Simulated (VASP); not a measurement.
# Nb: structure and properties in VASP, part 2 of 3

Aim: relax Nb with LDA, compute its properties on that cell and hold them against experiment. Left out of this account: 1 further run (phonons: it ended without a result to show). The start is a cell from a database of measured crystal structures.

VASP 6.6.1; LDA; plane waves and PAW (Nb_sv).

Still holding for the runs below: This run has no spin polarisation. Its electron count is odd, so without a moment it is a metal by construction.

So far. Step 2 (Relaxing cell and atoms (LDA)): It ends with forces that vanish by symmetry and a pressure of -0.04 GPa. The volume lies -5.3 % from that of the database's start, which holds the thermal and zero-point expansion of its experiment. LDA is known to overbind. Step 3 (Second relaxation): It ends with forces that vanish by symmetry and a pressure of -0.01 GPa. The relaxed cell has a = 3.239 Å (conventional setting).

## 4. Single point with fields (LDA)

A single point on the relaxed cell gives a clean self-consistent state, with density, ELF and potential written out.

Input file INCAR:

```
SYSTEM = Nb
PREC = Accurate
ENCUT = 400
EDIFF = 1E-06
NELM = 100
ISMEAR = 1
SIGMA = 0.2
LREAL = .FALSE.
ALGO = Normal
GGA = CA
NBANDS = 12
LASPH = .TRUE.
LORBIT = 11
LWAVE = .FALSE.
LCHARG = .TRUE.
ISIF = 2
LELF = .TRUE.
LVHAR = .TRUE.
```

Input file POSCAR:

```
Nb
1.0
   -1.6195897440      1.6195897440      1.6195897440
    1.6195897440     -1.6195897440      1.6195897440
    1.6195897440      1.6195897440     -1.6195897440
Nb
1
Direct
    0.0000000000      0.0000000000      0.0000000000
```

Input file KPOINTS:

```
Automatic mesh
0
Gamma
10 10 10
0 0 0
```

PAW data sets: Nb_sv (LDA family, release 64).

Launch:

```sh
$ mpirun -np 2 vasp_std
```

What it wrote:

```text
[banner, memory and clock lines left out]
running    2 mpi-ranks, on    1 nodes
 distrk:  each k-point on    2 cores,    1 groups
 distr:  one band on    1 cores,    2 groups

 POSCAR found type information on POSCAR Nb
 POSCAR found :  1 types and       1 ions
 LDA part: xc-table for (Slater(with rela. corr.)+CA(PZ))
 , standard interpolation
 POSCAR, INCAR and KPOINTS ok, starting setup
 FFT: planning ... GRIDC
 FFT: planning ... GRID_SOFT
 FFT: planning ... GRID
 WAVECAR not read
 entering main loop
       N       E                     dE             d eps       ncg     rms          rms(c)
DAV:   1     0.105368111950E+03    0.10537E+03   -0.63368E+03  1136   0.911E+02
DAV:   2    -0.728724449142E+01   -0.11266E+03   -0.10883E+03  1220   0.360E+02
DAV:   3    -0.114115773848E+02   -0.41243E+01   -0.39554E+01  1640   0.608E+01
DAV:   4    -0.116247695343E+02   -0.21319E+00   -0.21125E+00  1544   0.116E+01
DAV:   5    -0.116343040287E+02   -0.95345E-02   -0.95312E-02  1696   0.216E+00    0.800E+00
DAV:   6    -0.112715211123E+02    0.36278E+00   -0.53558E-01  1836   0.917E+00    0.288E+00
DAV:   7    -0.112272266926E+02    0.44294E-01   -0.15505E-01  1848   0.474E+00    0.820E-01
DAV:   8    -0.112299985274E+02   -0.27718E-02   -0.98895E-03  1404   0.124E+00    0.366E-02
DAV:   9    -0.112300189598E+02   -0.20432E-04   -0.56855E-04  1800   0.218E-01    0.277E-02
DAV:  10    -0.112300217829E+02   -0.28232E-05   -0.96724E-06  1484   0.314E-02    0.158E-02
DAV:  11    -0.112300181243E+02    0.36586E-05   -0.42580E-06  1404   0.333E-02    0.264E-03
DAV:  12    -0.112300180743E+02    0.50006E-07   -0.64377E-08   800   0.366E-03
   1 F= -.11230018E+02 E0= -.11228984E+02  d E =-.310295E-02
```

Wall time 2.2 s (2 MPI ranks of Intel Xeon 6975P-C (Granite Rapids), shared host); peak memory 0.19 GiB.

From OUTCAR (step 4):

```text
  LATTYP: Found a body centered cubic cell.
 ALAT       =     3.2391794880

The static configuration has the point symmetry O_h .

 Found     47 irreducible k-points:

   ENCUT  =  400.0 eV  29.40 Ry    5.42 a.u.   4.57  4.57  4.57*2*pi/ulx,y,z

   NELECT =      13.0000    total number of electrons

 E-fermi :  11.8666

 k-point     1 :       0.0000    0.0000    0.0000
  band No.  band energies     occupation
      1     -42.1458      2.00000
      2     -17.4614      2.00000
      3     -17.4614      2.00000
      4     -17.4614      2.00000
      5       5.8323      2.00000
      6      12.1625     -0.05709
      7      12.1625     -0.05709
      8      12.1625     -0.05709
      9      15.2642     -0.00000
     10      15.2642     -0.00000
    ...

 k-point     2 :       0.1000    0.0000    0.0000
  band No.  band energies     occupation
    ...
      2     -17.6322      2.00000
      3     -17.5126      2.00000
      4     -17.4630      2.00000
      5       6.2660      2.00000
      6      11.8948      0.76373
      7      12.0846     -0.06427
      8      12.5888     -0.00000
      9      14.8909     -0.00000
     10      15.2663     -0.00000
     11      26.5727      0.00000
    ...

  Total       -0.0013888     -0.0013888     -0.0013888      0.0000000      0.0000000      0.0000000
  in kB       -0.1309391     -0.1309391     -0.1309391      0.0000000      0.0000000      0.0000000
  external PRESSURE =      -0.1309391 kB  Pullay stress =       0.0000000 kB

 POSITION                                       TOTAL-FORCE (eV/Angst)
 -----------------------------------------------------------------------------------
      0.00000      0.00000      0.00000         0.000000      0.000000      0.000000
 -----------------------------------------------------------------------------------
    total drift:                                0.000000     -0.000000      0.000000

  FREE ENERGIE OF THE ION-ELECTRON SYSTEM (eV)
  ---------------------------------------------------
  free  energy   TOTEN  =       -11.2300180743 eV

  energy  without entropy=      -11.2269151287  energy(sigma->0) =      -11.22898376

[... 6 parts as in an earlier step ...]

[... 6 further parts left out ...]
```

Numbers from this step:

```yaml
scf_cycles: 12
pressure: -0.01309 GPa
```

Valence electrons inside each PAW sphere by angular momentum. Sphere charges, by row:

```csv
atom,s (e),p (e),d (e),tot (e)
Nb1,2.229,5.998,2.632,10.86
```

ELF in the ac plane of the conventional cell at fractional y = 0.000, with atoms of Nb within 0.2 Å of it. It is the smooth field of the valence electrons, not physical close to the nuclei.

Ten even steps from '_' (0.18) to '@' (0.72), each cell a mean:
```
@@@@@@**::__..::..__--##@@@@
@@@@%%++....::--::__::**@@@@
####**--..::====--....==**##
----::....--==++==::....::--
____....--========--::..____
__..::======------====--::..
::--==++====--::--==++==--::
..::--======------======::..
____..::--==========--::..__
::::....::--======--......::
##**==::..::==++==....--++**
@@@@%%==....--==::..::**%%@@
@@@@@@**::__::--..__--##@@@@
@@@@@@##::__..::____--##@@@@
```
Columns run along a (3.2 Å), rows up along c (3.2 Å), edges of the conventional cell, whose origin can differ from the input's. Atoms in or near the plane, at fractional coordinates: Nb at (0.00, 0.00).

Valence density in the ac plane of the conventional cell at fractional y = 0.000, with atoms of Nb within 0.2 Å of it. It is the smooth field of the valence electrons, not physical close to the nuclei.

Ten even steps from '0' (0.2 e/Å³) to '9' (7.4 e/Å³), each cell a mean:
```
97420000000258
65310000000245
32100000000022
10000000000000
00000000000000
00000000000000
00000000000000
00000000000000
00000000000000
00000000000000
22100000000012
54210000000134
87420000000257
98520000001369
```
Columns run along a (3.2 Å), rows up along c (3.2 Å), edges of the conventional cell, whose origin can differ from the input's. Atoms in or near the plane, at fractional coordinates: Nb at (0.00, 0.00).

Electrostatic potential energy in the ac plane of the conventional cell at fractional y = 0.000, with atoms of Nb within 0.2 Å of it. With pseudopotentials it is smooth inside the atoms' cores, unlike the true potential.

Ten even steps from '0' (-72 eV) to '9' (2 eV), each cell a mean:
```
00147999986300
01258999997420
23579999998643
66799999999876
88999999999998
99999999999999
99999999999999
99999999999999
99999999999999
67899999999987
34579999999754
11358999997521
00147999986310
00136999986200
```
Columns run along a (3.2 Å; values clipped at the 3rd and 97th percentile), rows up along c (3.2 Å), edges of the conventional cell, whose origin can differ from the input's. Atoms in or near the plane, at fractional coordinates: Nb at (0.00, 0.00).

In this run the pressure is -0.01 GPa, small enough to go on.

## 5. Bands along the symmetry lines (LDA)

The mesh alone shows little of the dispersion and can miss band extrema, so KPOINTS_OPT adds a path through the symmetry points after the self-consistent cycle.

Input file INCAR:

```
SYSTEM = Nb
PREC = Accurate
ENCUT = 400
EDIFF = 1E-06
NELM = 100
ISMEAR = 1
SIGMA = 0.2
LREAL = .FALSE.
ALGO = Normal
GGA = CA
NBANDS = 17
LASPH = .TRUE.
LORBIT = 11
LWAVE = .FALSE.
LCHARG = .FALSE.
KPAR = 2
```

POSCAR is that of step 4.

KPOINTS is that of step 4.

Input file KPOINTS_OPT:

```
Line mode
16
Line-mode
Reciprocal
  0.00000000   0.00000000   0.00000000 GAMMA
  0.50000000  -0.50000000   0.50000000 H

  0.50000000  -0.50000000   0.50000000 H
  0.00000000   0.00000000   0.50000000 N

  0.00000000   0.00000000   0.50000000 N
  0.00000000   0.00000000   0.00000000 GAMMA

  0.00000000   0.00000000   0.00000000 GAMMA
  0.25000000   0.25000000   0.25000000 P

  0.25000000   0.25000000   0.25000000 P
  0.50000000  -0.50000000   0.50000000 H

  0.25000000   0.25000000   0.25000000 P
  0.00000000   0.00000000   0.50000000 N
```

Launch:

```sh
$ mpirun -np 2 vasp_std
```

What it wrote:

```text
[... set-up lines as in an earlier step ...]
 entering main loop
       N       E                     dE             d eps       ncg     rms          rms(c)
DAV:   1     0.101812188093E+03    0.10181E+03   -0.55928E+03  1630   0.632E+02
DAV:   2    -0.878870587108E+01   -0.11060E+03   -0.10485E+03  1764   0.263E+02
DAV:   3    -0.115397546136E+02   -0.27510E+01   -0.26997E+01  2318   0.415E+01
DAV:   4    -0.116302785371E+02   -0.90524E-01   -0.90074E-01  2026   0.631E+00
DAV:   5    -0.116344490147E+02   -0.41705E-02   -0.41692E-02  2438   0.117E+00    0.800E+00
DAV:   6    -0.112715090245E+02    0.36294E+00   -0.29080E-01  2534   0.646E+00    0.287E+00
DAV:   7    -0.112271573210E+02    0.44352E-01   -0.92983E-02  2729   0.337E+00    0.819E-01
DAV:   8    -0.112300174070E+02   -0.28601E-02   -0.99137E-03  1725   0.930E-01    0.558E-02
DAV:   9    -0.112300188574E+02   -0.14503E-05   -0.56466E-04  2406   0.178E-01    0.269E-02
DAV:  10    -0.112300218586E+02   -0.30013E-05   -0.12903E-05  1827   0.261E-02    0.135E-02
DAV:  11    -0.112300181415E+02    0.37171E-05   -0.32056E-06  2163   0.207E-02    0.278E-03
DAV:  12    -0.112300180718E+02    0.69730E-07   -0.86451E-08  1101   0.339E-03
   1 F= -.11230018E+02 E0= -.11228984E+02  d E =-.310293E-02
 Start KPOINTS_OPT (optional k-point list driver)
k-point batch [1-47\96]
       N       E                     dE             ncg
DAV:   1    -0.169060213561E+04   -0.20575E+05     1622
DAV:   2    -0.689248497324E+04   -0.52019E+04     1760
DAV:   3    -0.701919756155E+04   -0.12671E+03     2330
DAV:   4    -0.702336235517E+04   -0.41648E+01     2052
DAV:   5    -0.702349437576E+04   -0.13202E+00     2390
DAV:   6    -0.702349612970E+04   -0.17539E-02     2077
DAV:   7    -0.702349616779E+04   -0.38085E-04     2191
DAV:   8    -0.702349616960E+04   -0.18186E-05     1510
DAV:   9    -0.702349616977E+04   -0.16107E-06     1259
[...]
k-point batch [95-96\96]
       N       E                     dE             ncg
DAV:   1     0.204432672854E+05   -0.11665E+04       76
DAV:   2     0.202637005806E+05   -0.17957E+03       69
DAV:   3     0.202601542598E+05   -0.35463E+01      104
DAV:   4     0.202599801903E+05   -0.17407E+00       80
DAV:   5     0.202599692656E+05   -0.10925E-01      112
DAV:   6     0.202599692386E+05   -0.27004E-04       88
DAV:   7     0.202599692382E+05   -0.33527E-06      120
```

Elapsed: 4.4 s, on 2 MPI ranks; peak memory 0.22 GiB; 7.7 s of CPU time.

OUTCAR, selected parts (step 5):

```text
   k-points           NKPTS =     47   k-points in BZ     NKDIM =     47   number of bands    NBANDS=     17

   NELECT =      13.0000    total number of electrons

 E-fermi :  11.8665

 k-point     2 :       0.1000    0.0000    0.0000
  band No.  band energies     occupation
    ...
      2     -17.6322      2.00000
      3     -17.5127      2.00000
      4     -17.4631      2.00000
      5       6.2660      2.00000
      6      11.8948      0.76375
      7      12.0846     -0.06427
      8      12.5888     -0.00000
      9      14.8909     -0.00000
     10      15.2663     -0.00000
     11      26.5727      0.00000
    ...

  Total       -0.0007517     -0.0007517     -0.0007517     -0.0000000     -0.0000000      0.0000000
  in kB       -0.0708761     -0.0708761     -0.0708761     -0.0000000     -0.0000000      0.0000000
  external PRESSURE =      -0.0708761 kB  Pullay stress =       0.0000000 kB

 POSITION                                       TOTAL-FORCE (eV/Angst)
 -----------------------------------------------------------------------------------
      0.00000      0.00000      0.00000         0.000000      0.000000      0.000000
 -----------------------------------------------------------------------------------
    total drift:                                0.000000      0.000000      0.000000

  FREE ENERGIE OF THE ION-ELECTRON SYSTEM (eV)
  ---------------------------------------------------
  free  energy   TOTEN  =       -11.2300180718 eV

  energy  without entropy=      -11.2269151401  energy(sigma->0) =      -11.22898376

[... 9 parts as in an earlier step ...]

[... 7 further parts left out ...]
```

Spin-orbit coupling is off here; it would split degenerate levels.

This step gave:

```
bands    : 17
pressure : -0.007088 GPa
```

Electronic bands along the path, in eV, zero at the Fermi level; # counts the bands kept:

```csv
point,#1,#2,#3,#4,#5,#6
Γ,-6.03,0.30,0.30,0.30,3.40,3.40
0.53 of the way,-2.35,-1.67,1.17,1.17,2.89,5.18
H,-4.12,-4.12,6.01,6.01,6.01,9.55
0.53 of the way,-3.01,-1.69,0.48,1.70,6.47,8.37
N,-4.01,-1.89,2.62,3.47,4.20,6.87
0.47 of the way,-3.92,-1.05,-0.09,2.92,3.13,3.60
Γ,-6.03,0.30,0.30,0.30,3.40,3.40
0.47 of the way,-3.26,-1.16,-1.16,3.38,3.38,4.41
P,-1.14,-1.14,-1.14,4.35,4.35,9.96
0.47 of the way,-1.73,-1.54,-1.54,3.98,3.98,10.99
H,-4.12,-4.12,6.01,6.01,6.01,9.55
jump to P,-1.14,-1.14,-1.14,4.35,4.35,9.96
0.47 of the way,-2.59,-1.85,0.64,3.91,4.28,9.49
N,-4.01,-1.89,2.62,3.47,4.20,6.87
```

The electronic bands as a text plot (rows in eV, shown from -6.0 to 3.1 only):

```
    2.9 | *    * *          *    * **
    2.6 |               *    *    *      *                      *
    2.2 |  *  *            *  *
    1.8 |    *  *       *** *     *                     *      *
    1.4 |   *                  *   *                          *
    1.0 |   *  *                        *
    0.6 | ** **          *      *   *  *               *
    0.3 |****              *        ****                     *
   -0.1 |    *                   ****   *             *     *
   -0.5 |                 *       **     *
   -0.9 |     *                  *        *   ** ***       *
   -1.3 |                  *    *          * * **   *      *
   -1.6 |      *         *  * **            ***  *   *      **
   -2.0 |                    *              *       *         ***
   -2.4 |      **                                 **  *      *
   -2.8 |     *  *      *                  *           *
   -3.2 |    *   *      ***                             *     *
   -3.6 |         *    *   *                                   *
   -3.9 |          ****     ******        *              **     *
   -4.3 |                                *
   -4.7 |   *                     *
   -5.1 |  *                       *
   -5.5 | *                         *   *
   -5.8 |*                           ***
         Γ           H       N        Γ         P        H|P    N
```

There is no gap at this level.

## 6. Total and projected DOS (LDA)

Here the states are counted by energy and projected on the atoms. The mesh is finer than in the run before.

INCAR, as its differences from that of step 5:

```diff
@@ -5,3 +5,3 @@
 NELM = 100
-ISMEAR = 1
+ISMEAR = -5
 SIGMA = 0.2
@@ -16 +16,2 @@
 KPAR = 2
+NEDOS = 2001
```

POSCAR is that of step 5.

Input file KPOINTS:

```
Automatic mesh
0
Gamma
14 14 14
0 0 0
```

Launch:

```sh
$ mpirun -np 2 vasp_std
```

What it wrote:

```text
[... set-up lines as in an earlier step ...]
 entering main loop
       N       E                     dE             d eps       ncg     rms          rms(c)
DAV:   1     0.101518805627E+03    0.10152E+03   -0.57948E+03  3680   0.638E+02
DAV:   2    -0.878561635982E+01   -0.11030E+03   -0.10434E+03  3882   0.260E+02
DAV:   3    -0.115728010394E+02   -0.27872E+01   -0.27433E+01  5123   0.414E+01
DAV:   4    -0.116625591555E+02   -0.89758E-01   -0.89507E-01  4638   0.629E+00
DAV:   5    -0.116655156566E+02   -0.29565E-02   -0.29540E-02  5460   0.102E+00    0.801E+00
DAV:   6    -0.112968746163E+02    0.36864E+00   -0.29559E-01  5562   0.650E+00    0.288E+00
DAV:   7    -0.112508643839E+02    0.46010E-01   -0.93867E-02  6074   0.341E+00    0.844E-01
DAV:   8    -0.112536946033E+02   -0.28302E-02   -0.10157E-02  3824   0.948E-01    0.602E-02
DAV:   9    -0.112537015968E+02   -0.69935E-05   -0.58996E-04  5491   0.186E-01    0.276E-02
DAV:  10    -0.112537057994E+02   -0.42026E-05   -0.10500E-05  3983   0.259E-02    0.130E-02
DAV:  11    -0.112537028737E+02    0.29257E-05   -0.30086E-06  4787   0.202E-02    0.299E-03
DAV:  12    -0.112537027473E+02    0.12644E-06   -0.11190E-07  2465   0.378E-03
   1 F= -.11253703E+02 E0= -.11253703E+02  d E =0.000000E+00
 -----------------------------------------------------------------------------
|                                                                             |
|           W    W    AA    RRRRR   N    N  II  N    N   GGGG   !!!           |
|           W    W   A  A   R    R  NN   N  II  NN   N  G    G  !!!           |
|           W    W  A    A  R    R  N N  N  II  N N  N  G       !!!           |
|           W WW W  AAAAAA  RRRRR   N  N N  II  N  N N  G  GGG   !            |
|           WW  WW  A    A  R   R   N   NN  II  N   NN  G    G                |
|           W    W  A    A  R    R  N    N  II  N    N   GGGG   !!!           |
|                                                                             |
|     Tetrahedron method does not include variations of the Fermi             |
|     occupations, so forces and stress will be inaccurate. We suggest        |
|     using a different smearing scheme ISMEAR = 1 or 2 for metals in         |
|     relaxations.                                                            |
|                                                                             |
 -----------------------------------------------------------------------------
```

Run time: 5.2 s. Hardware: 2 MPI ranks; peak memory 0.24 GiB.

Parts of OUTCAR (step 6):

```text
   k-points           NKPTS =    104   k-points in BZ     NKDIM =    104   number of bands    NBANDS=     17

   NELECT =      13.0000    total number of electrons

 E-fermi :  11.8252

 k-point     1 :       0.0000    0.0000    0.0000
  band No.  band energies     occupation
      1     -42.1654      2.00000
      2     -17.4798      2.00000
      3     -17.4798      2.00000
      4     -17.4798      2.00000
      5       5.8297      2.00000
      6      12.1514     -0.00006
      7      12.1514      0.00000
      8      12.1514      0.00000
      9      15.2533      0.00000
     10      15.2533      0.00000
    ...

  Total        0.0630535      0.0630535      0.0630535      0.0000000      0.0000000     -0.0000000
  in kB        5.9449043      5.9449043      5.9449043      0.0000000      0.0000000     -0.0000000
  external PRESSURE =       5.9449043 kB  Pullay stress =       0.0000000 kB

 POSITION                                       TOTAL-FORCE (eV/Angst)
 -----------------------------------------------------------------------------------
      0.00000      0.00000      0.00000        -0.000000     -0.000000     -0.000000
 -----------------------------------------------------------------------------------
    total drift:                                0.000000      0.000000      0.000000

  FREE ENERGIE OF THE ION-ELECTRON SYSTEM (eV)
  ---------------------------------------------------
  free  energy   TOTEN  =       -11.2537027473 eV

  energy  without entropy=      -11.2537027473  energy(sigma->0) =      -11.25370275

[... 6 parts as in an earlier step ...]

[... 10 further parts left out ...]
```

With tetrahedra the forces and stress of a metal are not exact derivatives of the energy.

This step gave:

```yaml
irreducible_k_points: 104
free_energy_toten: -11.25 eV
fermi_energy: 11.83 eV
pressure: 0.5945 GPa
dos_at_the_fermi_level: 1.680 states/eV/cell
```

The density of states has structure finer than the step of the table below, so its rows give means over 0.5 eV, whole bins alone (the curve runs from -12.0 to 7.89 eV). Peaks (eV: height): total -1.46: 2.61, -0.18: 2.32, 3.46: 1.55, 4.35: 2.75; Nb d -1.46: 1.64, -0.18: 1.31, 3.46: 1.28, 4.35: 2.34; Nb p -2.54: 0.0489, -1.46: 0.089, -0.18: 0.142; Nb s -3.62: 0.122, -0.18: 0.0399, 4.35: 0.0326.

States under -12.0 eV and over 7.9 eV are left out. Density of states against energy, zero at the Fermi level; means over each step; values in states/eV/cell:

```csv
energy (eV),total,Nb d,Nb p,Nb s
-6.5,0,0,0,0
-6.0,0.00547,0,2.4e-5,0.00185
-5.5,0.0418,1.4e-4,7.4e-4,0.0138
-5.0,0.0732,0.00116,0.00219,0.0230
-4.5,0.112,0.00455,0.00447,0.0327
-4.0,0.291,0.0751,0.00878,0.0526
-3.5,0.976,0.376,0.0238,0.115
-3.0,1.34,0.594,0.0384,0.108
-2.5,1.27,0.616,0.0426,0.0735
-2.0,0.597,0.342,0.0210,0.0110
-1.5,1.99,1.26,0.0629,0.00636
-1.0,1.01,0.648,0.0287,0.00784
-0.5,1.26,0.723,0.0707,0.0214
0.0,1.67,0.958,0.103,0.0271
0.5,0.601,0.303,0.0519,0.0114
1.0,0.448,0.242,0.0364,0.00650
1.5,0.492,0.309,0.0279,0.00395
2.0,0.811,0.572,0.0246,0.00862
2.5,0.997,0.759,0.0168,0.00862
3.0,1.22,0.968,0.0169,0.00826
3.5,1.34,1.11,0.0137,0.00841
4.0,1.43,1.23,0.0103,0.00901
4.5,1.66,1.38,0.0302,0.0240
5.0,0.790,0.616,0.0269,0.0192
5.5,0.616,0.478,0.0231,0.0157
6.0,0.473,0.360,0.0210,0.0134
6.5,0.319,0.216,0.0229,0.0123
7.0,0.345,0.226,0.0289,0.0119
7.5,0.313,0.187,0.0327,0.0110
```

The finer mesh and the other smearing move the Fermi level by -0.04 eV from the 10×10×10 run, a small shift, which tests the Fermi level alone. Of the states within 0.3 eV of the Fermi level, the largest shares in the PAW spheres are Nb d 57 % and Nb p 6 %. The rest lies in smaller channels or between the spheres.

(Continued in part 3 of 3.)

[Lines on the potential files, build, host, timing and source positions are cut from VASP's logs without a mark.]

[Logs are printed without paths, hosts, clocks, repeated set-up lines and the standing remarks that a program may print on its own settings, such as how far it seeks lower states.]

[Hosts, paths, dates, database ids (printed as entryN), source tags and the programs' standing remarks are cut or masked in the printed files.]

[A measured line is paired with the nearest computed mode of its activity, which favours agreement.]

[In band tables of VASP the shares of atoms and orbitals are scaled to a sum of 1 inside the atoms' spheres.]
